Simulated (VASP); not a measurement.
# AgPt3 (Pm-3m) in VASP: a series of runs, part 3 of 3

VASP 6.6.1. Earlier steps stand in the parts before.

## 4. Single point, PBEsol

This run uses another cell than the first one, of 15.20 Å³/atom.

The input, INCAR:

```
SYSTEM = AgPt3
ALGO = Normal ; EDIFF = 1E-6
ENCUT = 500 ; GGA = PS
GGA_COMPAT = .FALSE. ; ISIF = 2
ISMEAR = 1 ; LASPH = .TRUE.
LCHARG = .FALSE. ; LREAL = .FALSE.
LWAVE = .FALSE. ; NBANDS = 28
NELM = 120 ; PREC = Accurate
SIGMA = 0.1
```

The input, KPOINTS:

```
k-points
0
G
  6 6 6
  0 0 0
```

The input, POSCAR:

```
AgPt3
1.0
    3.9322328667      0.0000000000      0.0000000000
    0.0000000000      3.9322328667      0.0000000000
    0.0000000000      0.0000000000      3.9322328667
Ag Pt
1 3
Direct
    0.0000000000      0.0000000000      0.0000000000
    0.0000000000      0.5000000000      0.5000000000
    0.5000000000      0.0000000000      0.5000000000
    0.5000000000      0.5000000000      0.0000000000
```

Potentials or basis: VASP PAW PBE potentials, release 64 (Ag, Pt).

Command:

```sh
$ cat potpaw_PBE.64/Ag/POTCAR potpaw_PBE.64/Pt/POTCAR > POTCAR
$ mpirun -np 1 vasp_std > vasp.out
```

OUTCAR:

```text
SYSTEM = AgPt3
   EDIFF = 1E-6
   ENCUT = 500
   GGA = PS
   ISIF = 2
   ISMEAR = 1
   LASPH = .TRUE.
   LREAL = .FALSE.
   NELM = 120
   PREC = Accurate

 ion  position               nearest neighbor table
   1  0.000  0.000  0.000-   2 2.78   3 2.78   4 2.78   2 2.78   3 2.78   2 2.78   4 2.78   2 2.78
                             3 2.78   4 2.78   3 2.78   4 2.78
   2  0.000  0.500  0.500-   1 2.78   3 2.78   4 2.78   1 2.78   4 2.78   1 2.78   3 2.78   1 2.78
                             3 2.78   4 2.78   4 2.78   3 2.78
   3  0.500  0.000  0.500-   1 2.78   2 2.78   4 2.78   1 2.78   4 2.78   2 2.78   4 2.78   4 2.78
                             1 2.78   2 2.78   1 2.78   2 2.78
   4  0.500  0.500  0.000-   1 2.78   2 2.78   3 2.78   2 2.78   3 2.78   1 2.78   3 2.78   3 2.78
                             1 2.78   2 2.78   2 2.78   1 2.78

  LATTYP: Found a simple cubic cell.
 ALAT       =     3.9322328667

  Lattice vectors:

 A1 = (   3.9322328667,   0.0000000000,   0.0000000000)
 A2 = (   0.0000000000,   3.9322328667,   0.0000000000)
 A3 = (   0.0000000000,   0.0000000000,   3.9322328667)

Analysis of symmetry for initial positions (statically):
=====================================================================
 Subroutine PRICEL returns:
 Original cell was already a primitive cell.

 Routine SETGRP: Setting up the symmetry group for a
 simple cubic supercell.

 Subroutine GETGRP returns: Found 48 space group operations
 (whereof 48 operations were pure point group operations)
 out of a pool of 48 trial point group operations.

The static configuration has the point symmetry O_h .

Analysis of symmetry for dynamics (positions and initial velocities):
=====================================================================
 Subroutine PRICEL returns:
 Original cell was already a primitive cell.

 Routine SETGRP: Setting up the symmetry group for a
 simple cubic supercell.
[... 121 lines left out ...]
   IALGO  =     38    algorithm
   IMIX   =      4    mixing-type and parameters
     AMIX     =   0.40;   BMIX     =  1.00
     AMIX_MAG =   1.60;   BMIX_MAG =  1.00
  volume/ion in A,a.u.               =      15.20       102.58
  Fermi-wavevector in a.u.,A,eV,Ry     =   1.435589  2.712870 28.040474  2.060917
  Thomas-Fermi vector in A             =   2.554871
   LORBIT       =      0    0 simple, 1 ext, 2 COOP (PROOUT), +10 PAW based schemes
   GGA     = PS    functional components
   LHFCALC =     F    Hartree Fock is set to
   AEXX    =    0.0000 exact exchange contribution
   IVDW    =     0    specifies the selected vdW correction
   LEPSILON=     F    determine dielectric tensor
   LRPA    =     F    only Hartree local field effects (RPA)
 non-spin polarized calculation
 Methfessel and Paxton  Order N= 1 SIGMA  =   0.10
  energy-cutoff  :      500.00
  volume of cell :       60.80
 maximum number of plane-waves:      1568
 NGX is ok and might be reduce to    30
   NGX = 15   NGY = 15   NGZ = 15

 number of electron      41.0000019 magnetization

 Free energy of the ion-electron system (eV)
  ---------------------------------------------------
  ext. energy  EPLUGINS =         0.00000000
  ---------------------------------------------------
  free energy    TOTEN  =       -24.03228008 eV

  energy without entropy =      -24.03097304  energy(sigma->0) =      -24.03184440

 E-fermi :  10.4490     XC(G=0): -13.4632

 val. band max:       10.4305419920   @ k =   0.5000   0.1667   0.1667
 cond. band min:      10.5649687736   @ k =   0.5000   0.3333   0.3333
 fundamental gap:      0.1344267816
 Fermi energy:        10.4489734384

 k-point     1 :       0.0000    0.0000    0.0000
  band No.  band energies     occupation
      1       0.8048      2.00000
      2       3.5821      2.00000
      3       3.5821      2.00000
      4       3.7478      2.00000
      5       3.9961      2.00000
      6       3.9961      2.00000
[... 609 lines left out ...]
     27      15.7643      0.00000
     28      17.4715      0.00000

------------------------ aborting loop because EDIFF is reached ----------------------------------------

  FORCE on cell =-STRESS in cart. coord.  units (eV):
  Direction    XX          YY          ZZ          XY          YZ          ZX
  --------------------------------------------------------------------------------------
  -------------------------------------------------------------------------------------
  Total        0.4343651      0.4343651      0.4343651      0.0000000      0.0000000      0.0000000
  in kB       11.4458448     11.4458448     11.4458448      0.0000000      0.0000000      0.0000000
  external PRESSURE =      11.4458448 kB  Pullay stress =       0.0000000 kB

 VOLUME and BASIS-vectors are now :
 -----------------------------------------------------------------------------
  energy-cutoff  :      500.00
  volume of cell :       60.80
      direct lattice vectors                 reciprocal lattice vectors
     3.932232867  0.000000000  0.000000000     0.254308438  0.000000000  0.000000000
     0.000000000  3.932232867  0.000000000     0.000000000  0.254308438  0.000000000
     0.000000000  0.000000000  3.932232867     0.000000000  0.000000000  0.254308438

 POSITION                                       TOTAL-FORCE (eV/Angst)
 -----------------------------------------------------------------------------------
      0.00000      0.00000      0.00000         0.000000      0.000000      0.000000
      0.00000      1.96612      1.96612         0.000000      0.000000      0.000000
      1.96612      0.00000      1.96612         0.000000      0.000000      0.000000
      1.96612      1.96612      0.00000         0.000000      0.000000      0.000000
 -----------------------------------------------------------------------------------
    total drift:                                0.000000      0.000000     -0.000000

  FREE ENERGIE OF THE ION-ELECTRON SYSTEM (eV)
  ---------------------------------------------------
  free  energy   TOTEN  =       -24.0322800766 eV

  energy  without entropy=      -24.0309730433  energy(sigma->0) =      -24.03184440
```

OSZICAR:

```text
N       E                     dE             d eps       ncg     rms          rms(c)
DAV:   1     0.255305807041E+03    0.25531E+03   -0.20363E+04  1120   0.136E+03
DAV:   2    -0.177994483117E+02   -0.27311E+03   -0.26251E+03  1256   0.318E+02
DAV:   3    -0.256689301456E+02   -0.78695E+01   -0.77693E+01  1244   0.540E+01
DAV:   4    -0.257282480933E+02   -0.59318E-01   -0.59294E-01  1184   0.488E+00
DAV:   5    -0.257288445964E+02   -0.59650E-03   -0.59649E-03  1212   0.527E-01    0.229E+01
DAV:   6    -0.241830440812E+02    0.15458E+01   -0.34523E+00  1156   0.171E+01    0.124E+01
DAV:   7    -0.240690139329E+02    0.11403E+00   -0.57174E-01  1180   0.754E+00    0.471E+00
DAV:   8    -0.240394860685E+02    0.29528E-01   -0.13058E-01  1156   0.581E+00    0.236E+00
DAV:   9    -0.240324069173E+02    0.70792E-02   -0.20800E-02  1164   0.172E+00    0.205E-01
DAV:  10    -0.240322711510E+02    0.13577E-03   -0.75084E-04  1172   0.354E-01    0.750E-02
DAV:  11    -0.240322794135E+02   -0.82625E-05   -0.93246E-05  1184   0.102E-01    0.138E-02
DAV:  12    -0.240322800766E+02   -0.66315E-06   -0.60366E-06  1176   0.220E-02
   1 F= -.24032280E+02 E0= -.24031844E+02  d E =-.130703E-02
```

Run time: 43 s. Hardware: 1 thread of Intel Xeon (Emerald Rapids), shared host; peak memory 0.18 GiB.

Results:

```yaml
Free_energy: -24.0323 eV
Pressure: 1.1 GPa
Band_gap_on_the_k_mesh: zero (an odd number of electrons rules out a gap without spin polarisation)
```

Levels at points of the mesh, in eV from the Fermi level:
```tsv
k point	band 16	band 17	band 18	band 19	band 20	band 21	band 22	band 23	band 24	band 25
(0.00, 0.00, 0.00)	-0.49	-0.49	0.26	0.67	0.67	0.67	1.89	1.89	1.89	8.39
(0.50, 0.00, 0.00)	-1.86	-1.86	-1.86	-1.72	-0.71	-0.63	0.67	7.31	7.54	7.70
(0.50, 0.50, 0.00)	-2.31	-2.31	-2.29	-1.54	-1.37	0.39	1.50	2.02	2.02	10.62
(0.50, 0.50, 0.50)	-0.61	-0.61	-0.36	-0.35	-0.35	-0.35	0.25	0.25	0.25	5.32
```

Caveat: the PAW data sets were made with another functional, which shifts forces and pressure a little; spin-orbit coupling is left out, which moves the levels of the heavy elements.

## 5. The runs side by side

```tsv
cell	gap on the mesh (eV)	pressure (GPa)
a = 3.900 Å, 4 atoms	none	7.7
a = 3.834 Å, 4 atoms	none	24.4
a = 3.932 Å, 4 atoms	none	1.1
```

Alike in all rows: task single point; level PBEsol; potentials or basis VASP PAW PBE potentials, release 64 (Ag, Pt); no spin polarisation; k mesh 6 × 6 × 6; cutoff (eV) 500; smearing methfessel-paxton 0.1 eV.

Caveats: the PAW data sets were made with another functional, which shifts forces and pressure a little; spin-orbit coupling is left out, which moves the levels of the heavy elements; the cell stands under pressure (at least some runs).

Total energies depend on the potentials used, so only differences within one code and one set of settings carry meaning.

The gap in the log of VASP goes by the Fermi energy; the results here count the filled bands.